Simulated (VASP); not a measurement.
# Re2C (P6_3/mmc) in VASP: relaxation of the atoms with r2SCAN

Aim: the relaxation of the atoms of Re2C with r2SCAN.

All numbers are computed with VASP 6.6.1; they aren't measurements. Logs are shortened: lines on timing, memory, paths and dates and some standing lists are left out, and cuts for length are marked.

## (1) The cell of the first run

The structure is hexagonal, space group P6_3/mmc (No. 194). Conventional cell: a = 2.856 Å, b = 2.856 Å, c = 9.863 Å, α = 90.00°, β = 90.00°, γ = 120.00°. Within 2.9 Å of Re (site symmetry 3m) lie 3 C at 2.16 Å and 10 Re at 2.70 to 2.86 Å. C (site symmetry -6m2) has 6 Re at 2.16 Å and 6 C at 2.86 Å within 2.9 Å.

## (2) Relaxation of the atoms, r2SCAN

Contents of POSCAR:

```
Re2C
1.0
    2.8557741595      0.0000000000      0.0000000000
   -1.4278870797      2.4731729696      0.0000000000
    0.0000000000      0.0000000000      9.8628597200
Re C
4 2
Direct
    0.3333333300      0.6666666700      0.6083498100
    0.6666666700      0.3333333300      0.1083498100
    0.6666666700      0.3333333300      0.3916501900
    0.3333333300      0.6666666700      0.8916501900
    0.3333333300      0.6666666700      0.2500000000
    0.6666666700      0.3333333300      0.7500000000
```

Contents of INCAR.step1:

```
SYSTEM = Re2C
  PREC = Accurate
  ENCUT = 580
  ISMEAR = 0
  SIGMA = 0.1
  LREAL = .False.
  LASPH = .True.
  NELM = 120
  GGA = PE
  ALGO = Normal
  EDIFF = 1E-5
  LWAVE = .True.
  LCHARG = .False.
  GGA_COMPAT = .False.
  IBRION = 2
  EDIFFG = -0.01
  NELMIN = 4
  NSW = 100
  KPAR = 4
```

Contents of INCAR.step2:

```
SYSTEM = Re2C
  PREC = Accurate
  ENCUT = 580
  EDIFF = 1E-7
  ISMEAR = 0
  SIGMA = 0.1
  LREAL = .False.
  LASPH = .True.
  NELM = 120
  ALGO = Normal
  ISIF = 2
  LWAVE = .False.
  LCHARG = .False.
  METAGGA = R2SCAN
  LMIXTAU = .True.
  IBRION = 2
  NSW = 60
  EDIFFG = -0.01
  ISTART = 1
  GGA_COMPAT = .False.
  NELMIN = 4
  KPAR = 4
```

Contents of KPOINTS:

```
regular mesh
0
Gamma
  12 12 4
  0 0 0
```

Potentials or basis: VASP PAW PBE potentials, release 64 (Re, C).

The run is started by

```sh
> cat potpaw_PBE.64/Re/POTCAR potpaw_PBE.64/C/POTCAR > POTCAR
> cp INCAR.step1 INCAR
> mpirun -np 4 vasp_std > vasp.out
> cp INCAR.step2 INCAR
> mpirun -np 4 vasp_std > vasp.out
```

OUTCAR:

```text
SYSTEM = Re2C
   PREC = Accurate
   ENCUT = 580
   EDIFF = 1E-7
   ISMEAR = 0
   LREAL = .False.
   LASPH = .True.
   NELM = 120
   ISIF = 2
   METAGGA = R2SCAN
   IBRION = 2
   NSW = 60
   EDIFFG = -0.01
   ISTART = 1
   NELMIN = 4

 ion  position               nearest neighbor table
   1  0.333  0.667  0.608-   6 2.16   6 2.16   6 2.16   3 2.70   3 2.70   3 2.70   4 2.79
   2  0.667  0.333  0.108-   5 2.16   5 2.16   5 2.16   4 2.70   4 2.70   4 2.70   3 2.79
   3  0.667  0.333  0.392-   5 2.16   5 2.16   5 2.16   1 2.70   1 2.70   1 2.70   2 2.79
   4  0.333  0.667  0.892-   6 2.16   6 2.16   6 2.16   2 2.70   2 2.70   2 2.70   1 2.79
   5  0.333  0.667  0.250-   2 2.16   3 2.16   2 2.16   3 2.16   2 2.16   3 2.16
   6  0.667  0.333  0.750-   1 2.16   4 2.16   1 2.16   4 2.16   1 2.16   4 2.16

  LATTYP: Found a hexagonal cell.
 ALAT       =     2.8557741595
 C/A-ratio  =     3.4536553555

  Lattice vectors:

 A1 = (   2.8557741595,   0.0000000000,   0.0000000000)
 A2 = (  -1.4278870797,   2.4731729696,   0.0000000000)
 A3 = (   0.0000000000,   0.0000000000,   9.8628597200)

Analysis of symmetry for initial positions (statically):
=====================================================================
 Subroutine PRICEL returns:
 Original cell was already a primitive cell.

 Routine SETGRP: Setting up the symmetry group for a
 hexagonal supercell.

 Subroutine GETGRP returns: Found 24 space group operations
 (whereof 12 operations were pure point group operations)
 out of a pool of 24 trial point group operations.

The static configuration has the point symmetry D_3d.
 The point group associated with its full space group is D_6h.

Analysis of symmetry for dynamics (positions and initial velocities):
=====================================================================
 Subroutine PRICEL returns:
 Original cell was already a primitive cell.

 Routine SETGRP: Setting up the symmetry group for a
 hexagonal supercell.

 Subroutine GETGRP returns: Found 24 space group operations
 (whereof 12 operations were pure point group operations)
 out of a pool of 24 trial point group operations.

The dynamic configuration has the point symmetry D_3d.
 The point group associated with its full space group is D_6h.

 Subroutine INISYM returns: Found 24 space group operations
 (whereof 12 operations are pure point group operations),
 and found     1 'primitive' translations

----------------------------------------------------------------------------------------

                                     Primitive cell

  volume of cell :      69.6596

  direct lattice vectors                    reciprocal lattice vectors
     2.855774160  0.000000000  0.000000000     0.350167746  0.202169442  0.000000000
    -1.427887080  2.473172970  0.000000000     0.000000000  0.404338885  0.000000000
     0.000000000  0.000000000  9.862859720     0.000000000  0.000000000  0.101390472

  length of vectors
     2.855774160  2.855774159  9.862859720     0.404338885  0.404338885  0.101390472

  position of ions in fractional coordinates (direct lattice)
     0.333333330  0.666666670  0.608349810
     0.666666670  0.333333330  0.108349810
     0.666666670  0.333333330  0.391650190
     0.333333330  0.666666670  0.891650190
     0.333333330  0.666666670  0.250000000
     0.666666670  0.333333330  0.750000000

  ion indices of the primitive-cell ions
   primitive index   ion index
                 1           1
                 2           2
                 3           3
                 4           4
                 5           5
                 6           6

----------------------------------------------------------------------------------------

 KPOINTS: regular mesh

Automatic generation of k-mesh.
 Grid dimensions read from file:
 generate k-points for:   12   12    4

 Generating k-lattice:

  Cartesian coordinates                     Fractional coordinates (reciprocal lattice)
     0.029180645  0.016847454  0.000000000     0.083333333 -0.000000000  0.000000000
     0.000000000  0.033694907  0.000000000     0.000000000  0.083333333  0.000000000
     0.000000000  0.000000000  0.025347618     0.000000000  0.000000000  0.250000000

  Length of vectors
     0.033694907  0.033694907  0.025347618

  Shift w.r.t. Gamma in fractional coordinates (k-lattice)
     0.000000000  0.000000000  0.000000000

 Subroutine IBZKPT returns following result:
 ===========================================

 Found     57 irreducible k-points:

 Following reciprocal coordinates:
            Coordinates               Weight
  0.000000  0.000000  0.000000      1.000000
  0.083333  0.000000  0.000000      6.000000
  0.166667  0.000000  0.000000      6.000000
  0.250000  0.000000  0.000000      6.000000
  0.333333  0.000000  0.000000      6.000000
  0.416667  0.000000  0.000000      6.000000
[... 16 lines left out ...]
  0.250000  0.000000  0.250000     12.000000
  0.333333  0.000000  0.250000     12.000000
 [... further k-points ...]
   k-points           NKPTS =     57   k-points in BZ     NKDIM =     57   number of bands    NBANDS=     22
   number of dos      NEDOS =    301   number of ions     NIONS =      6
   total plane-waves  NPLWV =  46080
   dimension x,y,z NGX =    24 NGY =   24 NGZ =   80
   dimension x,y,z NGXF=    48 NGYF=   48 NGZF=  160
   ions per type =               4   2
   NGX,Y,Z   is equivalent  to a cutoff of  13.97, 13.97, 13.48 a.u.
   NGXF,Y,Z  is equivalent  to a cutoff of  27.94, 27.94, 26.97 a.u.
 SYSTEM =  Re2C
   PREC   = accura    normal or accurate (medium, high low for compatibility)
   ISTART =      1    job   : 0-new  1-cont  2-samecut
   ICHARG =      0    charge: 1-file 2-atom 10-const
   ISPIN  =      1    spin polarized calculation?
   LNONCOLLINEAR =      F non collinear calculations
   LSORBIT =      F    spin-orbit coupling
   LASPH  =      T    aspherical Exc in radial PAW
   ENCUT  =  580.0 eV  42.63 Ry    6.53 a.u.   5.61  5.61 19.37*2*pi/ulx,y,z
   NELM   =    120;   NELMIN=  4; NELMDL=  0     # of ELM steps
   EDIFF  = 0.1E-06   stopping-criterion for ELM
   LREAL  =      F    real-space projection
   EDIFFG = -.1E-01   stopping-criterion for IOM
   NSW    =     60    number of steps for IOM
   IBRION =      2    ionic relax: 0-MD 1-quasi-New 2-CG
   NFREE  =      1    steps in history (QN), initial steepest desc. (CG)
   ISIF   =      2    stress and relaxation
   ISYM   =      2    0-nonsym 1-usesym 2-fastsym
   POTIM  = 0.5000    time-step for ionic-motion
   TEBEG  =    0.0;   TEEND  =   0.0 temperature during run
   PSTRESS=    0.0 pullay stress
   NELECT =      36.0000    total number of electrons
   NUPDOWN=      -1.0000    fix difference up-down
   EMIN   =  10.00;   EMAX   =-10.00  energy-range for DOS
   EFERMI =   0.00;   METHOD = LEGACY
   ISMEAR =     0;   SIGMA  =   0.10  broadening in eV -4-tet -1-fermi 0-gaus
   EFERMI_NEDOS =   21; number of points for ismear=-14 and -15
   IALGO  =     38    algorithm
   IMIX   =      4    mixing-type and parameters
     AMIX     =   0.40;   BMIX     =  1.00
     AMIX_MAG =   1.60;   BMIX_MAG =  1.00
  volume/ion in A,a.u.               =      11.61        78.35
  Fermi-wavevector in a.u.,A,eV,Ry     =   1.313758  2.482642 23.483101  1.725959
  Thomas-Fermi vector in A             =   2.444058
   LORBIT       =      0    0 simple, 1 ext, 2 COOP (PROOUT), +10 PAW based schemes
   METAGGA = R2SCAN    functional components
   LHFCALC =     F    Hartree Fock is set to
   AEXX    =    0.0000 exact exchange contribution
   IVDW    =     0    specifies the selected vdW correction
   LEPSILON=     F    determine dielectric tensor
   LRPA    =     F    only Hartree local field effects (RPA)
 conjugate gradient relaxation of ions
 non-spin polarized calculation
 Gauss-broadening in eV      SIGMA  =   0.10
  energy-cutoff  :      580.00
  volume of cell :       69.66
 maximum number of plane-waves:      2234
 NGX is ok and might be reduce to    24
   NGX = 11   NGY = 11   NGZ = 39

--------------------------------------- Ionic step        1  -------------------------------------------

 number of electron      36.0000000 magnetization

 Free energy of the ion-electron system (eV)
  ---------------------------------------------------
  ext. energy  EPLUGINS =         0.00000000
  ---------------------------------------------------
  free energy    TOTEN  =      -230.04242126 eV

  energy without entropy =     -230.03861677  energy(sigma->0) =     -230.04051902

------------------------ aborting loop because EDIFF is reached ----------------------------------------

  FORCE on cell =-STRESS in cart. coord.  units (eV):
  Direction    XX          YY          ZZ          XY          YZ          ZX
  --------------------------------------------------------------------------------------
  -------------------------------------------------------------------------------------
  Total       -0.7879784     -0.7879784     -0.5375320     -0.0000000     -0.0000000      0.0000000
  in kB      -18.1235666    -18.1235666    -12.3632809     -0.0000000     -0.0000000      0.0000000
  external PRESSURE =     -16.2034714 kB  Pullay stress =       0.0000000 kB
[... 65 lines left out ...]
  energy  without entropy=     -230.0355211977  energy(sigma->0) =     -230.03765577

--------------------------------------- Ionic step        3  -------------------------------------------

 number of electron      36.0000000 magnetization

 Free energy of the ion-electron system (eV)
  ---------------------------------------------------
  ext. energy  EPLUGINS =         0.00000000
  ---------------------------------------------------
  free energy    TOTEN  =      -230.04385890 eV

  energy without entropy =     -230.03989466  energy(sigma->0) =     -230.04187678

 E-fermi :   8.6002     XC(G=0): -14.9139

 val. band max:        8.5966574376   @ k =   0.2500   0.2500   0.2500
 cond. band min:       8.6346026768   @ k =   0.3333   0.0000   0.0000
 fundamental gap:      0.0379452392
 Fermi energy:         8.6001944176

 k-point     1 :       0.0000    0.0000    0.0000
  band No.  band energies     occupation
      1      -6.6681      2.00000
      2      -6.0033      2.00000
      3      -1.4604      2.00000
      4      -0.0872      2.00000
      5       2.3999      2.00000
      6       2.8456      2.00000
[... 574 lines left out ...]
      6       1.8209      2.00000
[... 14 lines left out ...]
     21      10.3689      0.00000
     22      10.5564      0.00000

 [... further k-points ...]

------------------------ aborting loop because EDIFF is reached ----------------------------------------

  FORCE on cell =-STRESS in cart. coord.  units (eV):
  Direction    XX          YY          ZZ          XY          YZ          ZX
  --------------------------------------------------------------------------------------
  -------------------------------------------------------------------------------------
  Total       -0.8014095     -0.8014095     -0.6446682     -0.0000000      0.0000000     -0.0000000
  in kB      -18.4324843    -18.4324843    -14.8274221     -0.0000000      0.0000000     -0.0000000
  external PRESSURE =     -17.2307969 kB  Pullay stress =       0.0000000 kB
[... 21 lines left out ...]
  FREE ENERGIE OF THE ION-ELECTRON SYSTEM (eV)
  ---------------------------------------------------
  free  energy   TOTEN  =      -230.0438589038 eV

  energy  without entropy=     -230.0398946551  energy(sigma->0) =     -230.04187678

 reached required accuracy - stopping structural energy minimisation
```

It took 3.6 min on 4 MPI ranks of Intel Xeon Platinum 8559C (Emerald Rapids), shared host; peak memory 0.28 GiB.

Results:

| Item | Value |
| --- | --- |
| Free energy | -230.0439 eV |
| Energy gained by relaxing | 0.2 meV/atom |
| Ionic steps | 3 |
| Pressure after relaxing | -1.7 GPa |
| Band gap on the k mesh | zero (bands 18 and 19 overlap by 3.28 eV) |

Stress tensor (GPa, compression positive):
```
-1.84  0.00  0.00
 0.00 -1.84  0.00
 0.00  0.00 -1.48
```

Step by step:
```tsv
step	energy change (eV)	largest force (eV/Å)	pressure (GPa)
1	0.0000	0.1998	-1.62
2	0.0026	0.3378	-1.86
3	-0.0014	0.0007	-1.72
```

Final structure:
```
Re C
1.0
     2.85577    0.00000    0.00000
    -1.42789    2.47317    0.00000
     0.00000    0.00000    9.86286
Re C
4 2
Direct
  0.33333 0.66667 0.60798
  0.66667 0.33333 0.10798
  0.66667 0.33333 0.39202
  0.33333 0.66667 0.89202
  0.33333 0.66667 0.25000
  0.66667 0.33333 0.75000
```

Caveat: the PAW data sets were made with another functional, which shifts forces and pressure a little; spin-orbit coupling is left out, which moves the levels of the heavy elements.

The gap in the log of VASP goes by the Fermi energy; the results here count the filled bands.